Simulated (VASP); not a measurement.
# ZrCu (Pm-3m) in VASP: single point with PBEsol

Aim: the single point of ZrCu with PBEsol.

All numbers are computed with VASP 6.6.1; they aren't measurements. Logs are shortened: lines on timing, memory, paths and dates and some standing lists are left out, and cuts for length are marked.

## (1) The cell of the first run

Symmetry: Pm-3m, No. 221, cubic system. Conventional cell: a = 3.253 Å, b = 3.253 Å, c = 3.253 Å, α = 90.00°, β = 90.00°, γ = 90.00°. Within 3.7 Å of Zr (site symmetry m-3m) lie 8 Cu at 2.82 Å and 6 Zr at 3.25 Å. Within 3.7 Å of Cu (site symmetry m-3m) lie 8 Zr at 2.82 Å and 6 Cu at 3.25 Å.

## (2) Single point, PBEsol

INCAR

```
PREC = Accurate
ENCUT = 600
EDIFF = 1E-6
ISMEAR = 0
SIGMA = 0.15
LREAL = False
LASPH = True
NELM = 120
ALGO = Normal
ISIF = 2
LWAVE = False
LCHARG = False
GGA = PS
NBANDS = 18
GGA_COMPAT = False
```

KPOINTS

```
regular mesh
0
Gamma
  16 16 16
```

POSCAR

```
ZrCu
1.0
    3.2526642500      0.0000000000      0.0000000000
    0.0000000000      3.2526642500      0.0000000000
    0.0000000000      0.0000000000      3.2526642500
Zr Cu
1 1
Direct
    0.5000000000      0.5000000000      0.5000000000
    0.0000000000      0.0000000000      0.0000000000
```

Potentials or basis: VASP PAW PBE potentials, release 64 (Zr_sv, Cu).

On the command line:

```console
> cat potpaw_PBE.64/Zr_sv/POTCAR potpaw_PBE.64/Cu/POTCAR > POTCAR
> mpirun -np 1 vasp_std > vasp.out
```

OUTCAR:

```text
PREC = Accurate
   ENCUT = 600
   EDIFF = 1E-6
   ISMEAR = 0
   LREAL = False
   LASPH = True
   NELM = 120
   ISIF = 2
   GGA = PS

 ion  position               nearest neighbor table
   1  0.500  0.500  0.500-   2 2.82   2 2.82   2 2.82   2 2.82   2 2.82   2 2.82   2 2.82   2 2.82

   2  0.000  0.000  0.000-   1 2.82   1 2.82   1 2.82   1 2.82   1 2.82   1 2.82   1 2.82   1 2.82

  LATTYP: Found a simple cubic cell.
 ALAT       =     3.2526642500

  Lattice vectors:

 A1 = (   3.2526642500,   0.0000000000,   0.0000000000)
 A2 = (   0.0000000000,   3.2526642500,   0.0000000000)
 A3 = (   0.0000000000,   0.0000000000,   3.2526642500)

Analysis of symmetry for initial positions (statically):
=====================================================================
 Subroutine PRICEL returns:
 Original cell was already a primitive cell.

 Routine SETGRP: Setting up the symmetry group for a
 simple cubic supercell.

 Subroutine GETGRP returns: Found 48 space group operations
 (whereof 48 operations were pure point group operations)
 out of a pool of 48 trial point group operations.

The static configuration has the point symmetry O_h .

Analysis of symmetry for dynamics (positions and initial velocities):
=====================================================================
 Subroutine PRICEL returns:
 Original cell was already a primitive cell.

 Routine SETGRP: Setting up the symmetry group for a
 simple cubic supercell.

 Subroutine GETGRP returns: Found 48 space group operations
 (whereof 48 operations were pure point group operations)
 out of a pool of 48 trial point group operations.

The dynamic configuration has the point symmetry O_h .

 Subroutine INISYM returns: Found 48 space group operations
 (whereof 48 operations are pure point group operations),
 and found     1 'primitive' translations

----------------------------------------------------------------------------------------

                                     Primitive cell

  volume of cell :      34.4126

  direct lattice vectors                    reciprocal lattice vectors
     3.252664250  0.000000000  0.000000000     0.307440278  0.000000000  0.000000000
     0.000000000  3.252664250  0.000000000     0.000000000  0.307440278  0.000000000
     0.000000000  0.000000000  3.252664250     0.000000000  0.000000000  0.307440278

  length of vectors
     3.252664250  3.252664250  3.252664250     0.307440278  0.307440278  0.307440278

  position of ions in fractional coordinates (direct lattice)
     0.500000000  0.500000000  0.500000000
     0.000000000  0.000000000  0.000000000

  ion indices of the primitive-cell ions
   primitive index   ion index
                 1           1
                 2           2

----------------------------------------------------------------------------------------

 KPOINTS: regular mesh

Automatic generation of k-mesh.
 Grid dimensions read from file:
 generate k-points for:   16   16   16

 Generating k-lattice:

  Cartesian coordinates                     Fractional coordinates (reciprocal lattice)
     0.019215017  0.000000000  0.000000000     0.062500000  0.000000000  0.000000000
     0.000000000  0.019215017  0.000000000     0.000000000  0.062500000  0.000000000
     0.000000000  0.000000000  0.019215017     0.000000000  0.000000000  0.062500000

  Length of vectors
     0.019215017  0.019215017  0.019215017

  Shift w.r.t. Gamma in fractional coordinates (k-lattice)
     0.000000000  0.000000000  0.000000000

 Subroutine IBZKPT returns following result:
 ===========================================

 Found    165 irreducible k-points:

 Following reciprocal coordinates:
            Coordinates               Weight
  0.000000  0.000000  0.000000      1.000000
  0.062500  0.000000  0.000000      6.000000
  0.125000  0.000000  0.000000      6.000000
  0.187500  0.000000  0.000000      6.000000
  0.250000  0.000000  0.000000      6.000000
  0.312500  0.000000  0.000000      6.000000
[... 16 lines left out ...]
  0.437500  0.125000  0.000000     24.000000
  0.500000  0.125000  0.000000     12.000000
 [... further k-points ...]
   k-points           NKPTS =    165   k-points in BZ     NKDIM =    165   number of bands    NBANDS=     18
   number of dos      NEDOS =    301   number of ions     NIONS =      2
   total plane-waves  NPLWV =  21952
   dimension x,y,z NGX =    28 NGY =   28 NGZ =   28
   dimension x,y,z NGXF=    56 NGYF=   56 NGZF=   56
   ions per type =               1   1
   NGX,Y,Z   is equivalent  to a cutoff of  14.31, 14.31, 14.31 a.u.
   NGXF,Y,Z  is equivalent  to a cutoff of  28.62, 28.62, 28.62 a.u.
 SYSTEM =  unknown system
   PREC   = accura    normal or accurate (medium, high low for compatibility)
   ISTART =      0    job   : 0-new  1-cont  2-samecut
   ICHARG =      2    charge: 1-file 2-atom 10-const
   ISPIN  =      1    spin polarized calculation?
   LNONCOLLINEAR =      F non collinear calculations
   LSORBIT =      F    spin-orbit coupling
   LASPH  =      T    aspherical Exc in radial PAW
   ENCUT  =  600.0 eV  44.10 Ry    6.64 a.u.   6.50  6.50  6.50*2*pi/ulx,y,z
   NELM   =    120;   NELMIN=  2; NELMDL= -5     # of ELM steps
   EDIFF  = 0.1E-05   stopping-criterion for ELM
   LREAL  =      F    real-space projection
   EDIFFG = 0.1E-04   stopping-criterion for IOM
   NSW    =      0    number of steps for IOM
   IBRION =     -1    ionic relax: 0-MD 1-quasi-New 2-CG
   NFREE  =      0    steps in history (QN), initial steepest desc. (CG)
   ISIF   =      2    stress and relaxation
   ISYM   =      2    0-nonsym 1-usesym 2-fastsym
   POTIM  = 0.5000    time-step for ionic-motion
   TEBEG  =    0.0;   TEEND  =   0.0 temperature during run
   PSTRESS=    0.0 pullay stress
   NELECT =      23.0000    total number of electrons
   NUPDOWN=      -1.0000    fix difference up-down
   EMIN   =  10.00;   EMAX   =-10.00  energy-range for DOS
   EFERMI =   0.00;   METHOD = LEGACY
   ISMEAR =     0;   SIGMA  =   0.15  broadening in eV -4-tet -1-fermi 0-gaus
   EFERMI_NEDOS =   21; number of points for ismear=-14 and -15
   IALGO  =     38    algorithm
   IMIX   =      4    mixing-type and parameters
     AMIX     =   0.40;   BMIX     =  1.00
     AMIX_MAG =   1.60;   BMIX_MAG =  1.00
  volume/ion in A,a.u.               =      17.21       116.11
  Fermi-wavevector in a.u.,A,eV,Ry     =   1.431347  2.704853 27.874986  2.048754
  Thomas-Fermi vector in A             =   2.551093
   LORBIT       =      0    0 simple, 1 ext, 2 COOP (PROOUT), +10 PAW based schemes
   GGA     = PS    functional components
   LHFCALC =     F    Hartree Fock is set to
   AEXX    =    0.0000 exact exchange contribution
   IVDW    =     0    specifies the selected vdW correction
   LEPSILON=     F    determine dielectric tensor
   LRPA    =     F    only Hartree local field effects (RPA)
 non-spin polarized calculation
 Gauss-broadening in eV      SIGMA  =   0.15
  energy-cutoff  :      600.00
  volume of cell :       34.41
 maximum number of plane-waves:      1189
 NGX is ok and might be reduce to    28
   NGX = 13   NGY = 13   NGZ = 13

 number of electron      23.0000015 magnetization

 Free energy of the ion-electron system (eV)
  ---------------------------------------------------
  ext. energy  EPLUGINS =         0.00000000
  ---------------------------------------------------
  free energy    TOTEN  =       -13.61635403 eV

  energy without entropy =      -13.58269587  energy(sigma->0) =      -13.59952495

 E-fermi :   8.6007     XC(G=0): -11.8972

 val. band max:        8.5960999407   @ k =   0.5000   0.1875   0.0000
 cond. band min:       8.6039505091   @ k =   0.2500   0.2500   0.2500
 fundamental gap:      0.0078505683
 Fermi energy:         8.6006574846

 k-point     1 :       0.0000    0.0000    0.0000
  band No.  band energies     occupation
      1     -40.1132      2.00000
      2     -17.9527      2.00000
      3     -17.9527      2.00000
      4     -17.9527      2.00000
      5       1.3729      2.00000
      6       4.4681      2.00000
[... 10 lines left out ...]
     17      15.4973      0.00000
     18      15.4973      0.00000

 k-point     2 :       0.0625    0.0000    0.0000
  band No.  band energies     occupation
      1     -40.1116      2.00000
      2     -17.9720      2.00000
      3     -17.9511      2.00000
      4     -17.9511      2.00000
      5       1.4461      2.00000
      6       4.4897      2.00000
[... 10 lines left out ...]
     17      15.7892      0.00000
     18      15.7892      0.00000

 k-point     3 :       0.1250    0.0000    0.0000
  band No.  band energies     occupation
      1     -40.1072      2.00000
      2     -18.0267      2.00000
      3     -17.9466      2.00000
      4     -17.9466      2.00000
      5       1.6616      2.00000
      6       4.5525      2.00000
[... 10 lines left out ...]
     17      16.4796      0.00000
     18      16.4796      0.00000

 k-point     4 :       0.1875    0.0000    0.0000
  band No.  band energies     occupation
      1     -40.1004      2.00000
      2     -18.1077      2.00000
      3     -17.9400      2.00000
      4     -17.9400      2.00000
      5       2.0079      2.00000
      6       4.6507      2.00000
[... 375 lines left out ...]
      4     -17.9111      2.00000
      5       3.7602      2.00000
      6       4.9716      2.00000
[... 10 lines left out ...]
     17      18.5386      0.00000
     18      19.7085      0.00000

 k-point    23 :       0.4375    0.1250    0.0000
  band No.  band energies     occupation
      1     -40.0675      2.00000
      2     -18.4118      2.00000
      3     -17.9818      2.00000
      4     -17.9065      2.00000
      5       4.2726      2.00000
      6       4.9573      2.00000
[... 10 lines left out ...]
     17      18.8408      0.00000
     18      19.8273      0.00000

 k-point    24 :       0.5000    0.1250    0.0000
  band No.  band energies     occupation
      1     -40.0659      2.00000
      2     -18.4294      2.00000
      3     -17.9801      2.00000
      4     -17.9049      2.00000
      5       4.5547      2.00000
      6       4.8748      2.00000
[... 10 lines left out ...]
     17      18.8638      0.00000
     18      20.3660      0.00000

 [... further k-points ...]

------------------------ aborting loop because EDIFF is reached ----------------------------------------

  FORCE on cell =-STRESS in cart. coord.  units (eV):
  Direction    XX          YY          ZZ          XY          YZ          ZX
  --------------------------------------------------------------------------------------
  -------------------------------------------------------------------------------------
  Total       -0.5925236     -0.5925236     -0.5925236      0.0000000      0.0000000      0.0000000
  in kB      -27.5866234    -27.5866234    -27.5866234      0.0000000      0.0000000      0.0000000
  external PRESSURE =     -27.5866234 kB  Pullay stress =       0.0000000 kB

 VOLUME and BASIS-vectors are now :
 -----------------------------------------------------------------------------
  energy-cutoff  :      600.00
  volume of cell :       34.41
      direct lattice vectors                 reciprocal lattice vectors
     3.252664250  0.000000000  0.000000000     0.307440278  0.000000000  0.000000000
     0.000000000  3.252664250  0.000000000     0.000000000  0.307440278  0.000000000
     0.000000000  0.000000000  3.252664250     0.000000000  0.000000000  0.307440278

 POSITION                                       TOTAL-FORCE (eV/Angst)
 -----------------------------------------------------------------------------------
      1.62633      1.62633      1.62633         0.000000      0.000000      0.000000
      0.00000      0.00000      0.00000         0.000000      0.000000      0.000000
 -----------------------------------------------------------------------------------
    total drift:                                0.000000      0.000000      0.000000

  FREE ENERGIE OF THE ION-ELECTRON SYSTEM (eV)
  ---------------------------------------------------
  free  energy   TOTEN  =       -13.6163540330 eV

  energy  without entropy=      -13.5826958748  energy(sigma->0) =      -13.59952495
```

Run time: 91 s. Hardware: 1 thread of AMD EPYC 7R13 (Zen 3), shared host; peak memory 0.23 GiB.

Results:

| Item | Value |
| --- | --- |
| Free energy | -13.6164 eV |
| Pressure | -2.8 GPa |
| Band gap on the k mesh | zero (an odd number of electrons rules out a gap without spin polarisation) |

Caveat: the PAW data sets were made with another functional, which shifts forces and pressure a little.
